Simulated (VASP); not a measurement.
# SiTe2 (P-3m1) in VASP: a series of runs, part 2 of 2

VASP 6.6.1.

## 4. Single point, r2SCAN

This run uses another cell than the first one, of 28.04 Å³/atom.

File POSCAR:

```
SiTe2
1.0
    3.7360431716      0.0000000000      0.0000000000
   -1.8680215907      3.2355082994      0.0000000000
    0.0000000000      0.0000000000      6.9590787010
Si Te
1 2
Direct
    0.0000000000      0.0000000000      0.0000000000
    0.3333333333      0.6666666667      0.7734084000
    0.6666666667      0.3333333333      0.2265916000
```

File INCAR.step1:

```
SYSTEM = SiTe2
PREC = Accurate
ENCUT = 520
ISMEAR = -1
SIGMA = 0.05
LREAL = .FALSE.
LASPH = .TRUE.
NELM = 100
NBANDS = 15
GGA = PE
ALGO = Normal
EDIFF = 1E-4
LWAVE = .TRUE.
LCHARG = .FALSE.
```

File INCAR.step2:

```
SYSTEM = SiTe2
PREC = Accurate
ENCUT = 520
EDIFF = 1E-6
ISMEAR = -1
SIGMA = 0.05
LREAL = .FALSE.
LASPH = .TRUE.
NELM = 100
ALGO = Normal
ISIF = 2
LWAVE = .FALSE.
LCHARG = .FALSE.
METAGGA = R2SCAN
LMIXTAU = .TRUE.
NBANDS = 15
ISTART = 1
```

File KPOINTS:

```
Automatic mesh
0
G
  5 5 3
  0 0 0
```

Potentials or basis: VASP PAW PBE potentials, release 64 (Si, Te).

Started as:

```console
$ cat potpaw_PBE.64/Si/POTCAR potpaw_PBE.64/Te/POTCAR > POTCAR
$ cp INCAR.step1 INCAR
$ mpirun -np 1 vasp_std > vasp.out
$ cp INCAR.step2 INCAR
$ mpirun -np 1 vasp_std > vasp.out
```

OUTCAR:

```text
SYSTEM = SiTe2
   PREC = Accurate
   ENCUT = 520
   EDIFF = 1E-6
   ISMEAR = -1
   LREAL = .FALSE.
   LASPH = .TRUE.
   NELM = 100
   ISIF = 2
   METAGGA = R2SCAN
   ISTART = 1

 ion  position               nearest neighbor table
   1  0.000  0.000  0.000-   3 2.67   2 2.67   3 2.67   2 2.67   3 2.67   2 2.67
   2  0.333  0.667  0.773-   1 2.67   1 2.67   1 2.67
   3  0.667  0.333  0.227-   1 2.67   1 2.67   1 2.67

  LATTYP: Found a hexagonal cell.
 ALAT       =     3.7360431716
 C/A-ratio  =     1.8626869073

  Lattice vectors:

 A1 = (   3.7360431716,   0.0000000000,   0.0000000000)
 A2 = (  -1.8680215907,   3.2355082994,   0.0000000000)
 A3 = (   0.0000000000,   0.0000000000,   6.9590787010)

Analysis of symmetry for initial positions (statically):
=====================================================================
 Subroutine PRICEL returns:
 Original cell was already a primitive cell.

 Routine SETGRP: Setting up the symmetry group for a
 hexagonal supercell.

[... 166 lines left out ...]
      3      -0.7729      2.00000
      4       4.8944      2.00000
      5       5.2281      2.00000
      6       5.2281      2.00000
      7       5.8378      1.90254
      8       5.8378      1.90254
      9       7.6090      0.00000
     10       9.6151      0.00000
     11       9.6151      0.00000
     12       9.6764      0.00000
     13      11.2022      0.00000
     14      12.9941      0.00000
[... 185 lines left out ...]
      2      -5.2347      2.00000
      3      -2.5320      2.00000
      4       0.3940      2.00000
      5       1.2831      2.00000
      6       2.2592      2.00000
      7       4.3409      2.00000
      8       4.7352      2.00000
      9       7.0313      0.00000
     10       9.7379      0.00000
     11       9.9559      0.00000
     12      11.2458      0.00000
     13      11.7075      0.00000
     14      13.6569      0.00000
     15      15.3498      0.00000

------------------------ aborting loop because EDIFF is reached ----------------------------------------

  FORCE on cell =-STRESS in cart. coord.  units (eV):
  Direction    XX          YY          ZZ          XY          YZ          ZX
  --------------------------------------------------------------------------------------
  -------------------------------------------------------------------------------------
  Total        1.7203457      1.7203457      1.9138568     -0.0000000      0.0000000      0.0000000
  in kB       32.7657524     32.7657525     36.4513710     -0.0000000      0.0000000      0.0000000
  external PRESSURE =      33.9942920 kB  Pullay stress =       0.0000000 kB

 VOLUME and BASIS-vectors are now :
 -----------------------------------------------------------------------------
  energy-cutoff  :      520.00
  volume of cell :       84.12
      direct lattice vectors                 reciprocal lattice vectors
     3.736043172  0.000000000  0.000000000     0.267662860  0.154535224  0.000000000
    -1.868021591  3.235508299  0.000000000     0.000000000  0.309070448  0.000000000
     0.000000000  0.000000000  6.959078701     0.000000000  0.000000000  0.143697182

 POSITION                                       TOTAL-FORCE (eV/Angst)
 -----------------------------------------------------------------------------------
      0.00000      0.00000      0.00000        -0.000000      0.000000     -0.000000
     -0.00000      2.15701      5.38221         0.000000     -0.000000     -0.571074
      1.86802      1.07850      1.57687        -0.000000      0.000000      0.571074
 -----------------------------------------------------------------------------------
    total drift:                                0.000000     -0.000000      0.000000

  FREE ENERGIE OF THE ION-ELECTRON SYSTEM (eV)
  ---------------------------------------------------
  free  energy   TOTEN  =       -59.3784953926 eV

  energy  without entropy=      -59.3544222889  energy(sigma->0) =      -59.36645884
```

It took 44 s on 1 thread of Intel Xeon Platinum 8488C (Sapphire Rapids), shared host; peak memory 0.21 GiB.

What came out:

```yaml
Free_energy: -59.3785 eV
Pressure: 3.4 GPa
Largest_force: 0.571 eV/Å
Band_gap_on_the_k_mesh: zero (bands 8 and 9 overlap by 0.41 eV)
```

Forces on the atoms (eV/Å):
```
Si   0.000  0.000  0.000
Te   0.000  0.000 -0.571
Te   0.000  0.000  0.571
```

Levels at points of the mesh, in eV from the Fermi level:
| k point | band 4 | band 5 | band 6 | band 7 | band 8 | band 9 | band 10 | band 11 | band 12 | band 13 |
| --- | --- | --- | --- | --- | --- | --- | --- | --- | --- | --- |
| (0.00, 0.00, 0.00) | -1.09 | -0.76 | -0.76 | -0.15 | -0.15 | 1.62 | 3.63 | 3.63 | 3.69 | 5.22 |

Caveat: the k points lie up to 0.39 Å⁻¹ apart, too coarse for converged energies and pressures of a metal; the PAW data sets were made with another functional, which shifts forces and pressure a little; spin-orbit coupling is left out, which moves the levels of the heavy elements.

## 5. Single point, r2SCAN

This run uses another cell than the first one, of 28.78 Å³/atom.

File POSCAR:

```
SiTe2
1.0
    3.7685321342      0.0000000000      0.0000000000
   -1.8842660721      3.2636445664      0.0000000000
    0.0000000000      0.0000000000      7.0195954664
Si Te
1 2
Direct
    0.0000000000      0.0000000000      0.0000000000
    0.3333333333      0.6666666667      0.7734084000
    0.6666666667      0.3333333333      0.2265916000
```

File INCAR.step1:

```
SYSTEM = SiTe2
ALGO     = Normal         ! electronic algorithm
EDIFF    = 1E-4           ! SCF threshold, eV
ENCUT    = 520            ! plane-wave cutoff, eV
GGA      = PE             ! functional
ISMEAR   = -1             ! smearing method
LASPH    = .True.         ! aspherical terms in the spheres
LCHARG   = .False.        ! write CHGCAR
LREAL    = .False.        ! projectors in reciprocal space
LWAVE    = .True.         ! write WAVECAR
NBANDS   = 15             ! bands
NELM     = 80             ! most SCF steps
PREC     = Accurate       ! precision mode
SIGMA    = 0.05           ! smearing width, eV
```

File INCAR.step2:

```
SYSTEM = SiTe2
ALGO     = Normal         ! electronic algorithm
EDIFF    = 1E-6           ! SCF threshold, eV
ENCUT    = 520            ! plane-wave cutoff, eV
ISIF     = 2              ! what is computed and relaxed
ISMEAR   = -1             ! smearing method
ISTART   = 1            
LASPH    = .True.         ! aspherical terms in the spheres
LCHARG   = .True.         ! write CHGCAR
LELF     = .True.         ! ELF
LMIXTAU  = .True.       
LREAL    = .False.        ! projectors in reciprocal space
LVHAR    = .True.       
LWAVE    = .False.        ! write WAVECAR
METAGGA  = R2SCAN         ! meta-GGA
NBANDS   = 15             ! bands
NELM     = 80             ! most SCF steps
PREC     = Accurate       ! precision mode
SIGMA    = 0.05           ! smearing width, eV
```

File KPOINTS:

```
k-points
0
Gamma
  5 5 3
  0 0 0
```

Started as:

```console
$ cat potpaw_PBE.64/Si/POTCAR potpaw_PBE.64/Te/POTCAR > POTCAR
$ cp INCAR.step1 INCAR
$ mpirun -np 1 vasp_std > vasp.out
$ cp INCAR.step2 INCAR
$ mpirun -np 1 vasp_std > vasp.out
```

It took 45 s on 1 thread of Intel Xeon Platinum 8488C (Sapphire Rapids), shared host; peak memory 0.21 GiB.

The run converged. Its results:

```yaml
Free_energy: -59.4134 eV
Pressure: 1.7 GPa
Largest_force: 0.345 eV/Å
Band_gap_on_the_k_mesh: zero (bands 8 and 9 overlap by 0.39 eV)
```

Forces on the atoms (eV/Å):
```
Si   0.000  0.000  0.000
Te   0.000  0.000 -0.345
Te   0.000  0.000  0.345
```

Stress tensor (GPa, compression positive):
```
1.50 0.00 0.00
0.00 1.50 0.00
0.00 0.00 2.05
```

Levels at points of the mesh, in eV from the Fermi level:
| k point | band 6 | band 7 | band 8 | band 9 | band 10 | band 11 |
| --- | --- | --- | --- | --- | --- | --- |
| (0.00, 0.00, 0.00) | -0.74 | -0.14 | -0.14 | 1.47 | 3.57 | 3.57 |

Caveat: the k points lie up to 0.39 Å⁻¹ apart, too coarse for converged energies and pressures of a metal; the PAW data sets were made with another functional, which shifts forces and pressure a little; spin-orbit coupling is left out, which moves the levels of the heavy elements.

## 6. Single point, r2SCAN

This run uses another cell than the first one, of 29.52 Å³/atom.

File POSCAR:

```
SiTe2
1.0
    3.8004703700      0.0000000000      0.0000000000
   -1.9002351900      3.2913038900      0.0000000000
    0.0000000000      0.0000000000      7.0790864000
Si Te
1 2
Direct
    0.0000000000      0.0000000000      0.0000000000
    0.3333333333      0.6666666667      0.7734084000
    0.6666666667      0.3333333333      0.2265916000
```

File INCAR.step1:

```
SYSTEM = SiTe2
PREC = Accurate
ENCUT = 520
ISMEAR = -1
SIGMA = 0.05
LREAL = .FALSE.
LASPH = .TRUE.
NELM = 100
NBANDS = 15
GGA = PE
ALGO = Normal
EDIFF = 1E-4
LWAVE = .TRUE.
LCHARG = .FALSE.
```

File INCAR.step2:

```
SYSTEM = SiTe2
PREC = Accurate
ENCUT = 520
EDIFF = 1E-6
ISMEAR = -1
SIGMA = 0.05
LREAL = .FALSE.
LASPH = .TRUE.
NELM = 100
ALGO = Normal
ISIF = 2
LWAVE = .FALSE.
LCHARG = .FALSE.
METAGGA = R2SCAN
LMIXTAU = .TRUE.
NBANDS = 15
ISTART = 1
```

File KPOINTS:

```
Automatic mesh
0
G
  5 5 3
  0 0 0
```

Potentials or basis: VASP PAW PBE potentials, release 64 (Si, Te).

Started as:

```console
$ cat potpaw_PBE.64/Si/POTCAR potpaw_PBE.64/Te/POTCAR > POTCAR
$ cp INCAR.step1 INCAR
$ mpirun -np 1 vasp_std > vasp.out
$ cp INCAR.step2 INCAR
$ mpirun -np 1 vasp_std > vasp.out
```

Wall time 53 s (1 thread of Intel Xeon Platinum 8488C (Sapphire Rapids), shared host); peak memory 0.21 GiB.

The run converged. Its results:

```
Free energy            : -59.4262 eV
Pressure               : 0.2 GPa
Largest force          : 0.140 eV/Å
Band gap on the k mesh : zero (bands 8 and 9 overlap by 0.37 eV)
```

Forces in eV/Å, atoms in the order of the input:
```
Si   0.000  0.000  0.000
Te   0.000  0.000 -0.140
Te   0.000  0.000  0.140
```

Stress tensor (GPa, compression positive):
```
-0.05  0.00  0.00
 0.00 -0.05  0.00
 0.00  0.00  0.65
```

Levels at points of the mesh, in eV from the Fermi level:
```
           k point  band 5  band 6  band 7  band 8  band 9  band 10  band 11  band 12
(0.00, 0.00, 0.00)   -0.72   -0.72   -0.13   -0.13    1.32     3.51     3.51     3.53
```

Caveat: the k points lie up to 0.38 Å⁻¹ apart, too coarse for converged energies and pressures of a metal; the PAW data sets were made with another functional, which shifts forces and pressure a little; spin-orbit coupling is left out, which moves the levels of the heavy elements.

## 7. Overview

```tsv
cell	gap on the mesh (eV)	pressure (GPa)	largest force (eV/Å)
a = 3.669, b = 3.669, c = 6.835 Å, angles 90.0, 90.0, 120.0°, 3 atoms	none	7.6	1.09
a = 3.703, b = 3.703, c = 6.897 Å, angles 90.0, 90.0, 120.0°, 3 atoms	none	5.4	0.82
a = 3.736, b = 3.736, c = 6.959 Å, angles 90.0, 90.0, 120.0°, 3 atoms	none	3.4	0.57
a = 3.769, b = 3.769, c = 7.020 Å, angles 90.0, 90.0, 120.0°, 3 atoms	none	1.7	0.35
a = 3.800, b = 3.800, c = 7.079 Å, angles 90.0, 90.0, 120.0°, 3 atoms	none	0.2	0.14
```

Alike in all rows: task single point; level r2SCAN; potentials or basis VASP PAW PBE potentials, release 64 (Si, Te); no spin polarisation; k mesh 5 × 5 × 3; cutoff (eV) 520; smearing fermi-dirac 0.05 eV.

Caveats: all runs use coarse meshes; the PAW data sets were made with another functional, which shifts forces and pressure a little; spin-orbit coupling is left out, which moves the levels of the heavy elements.

Absolute energies hang on the potentials; compare differences alone.
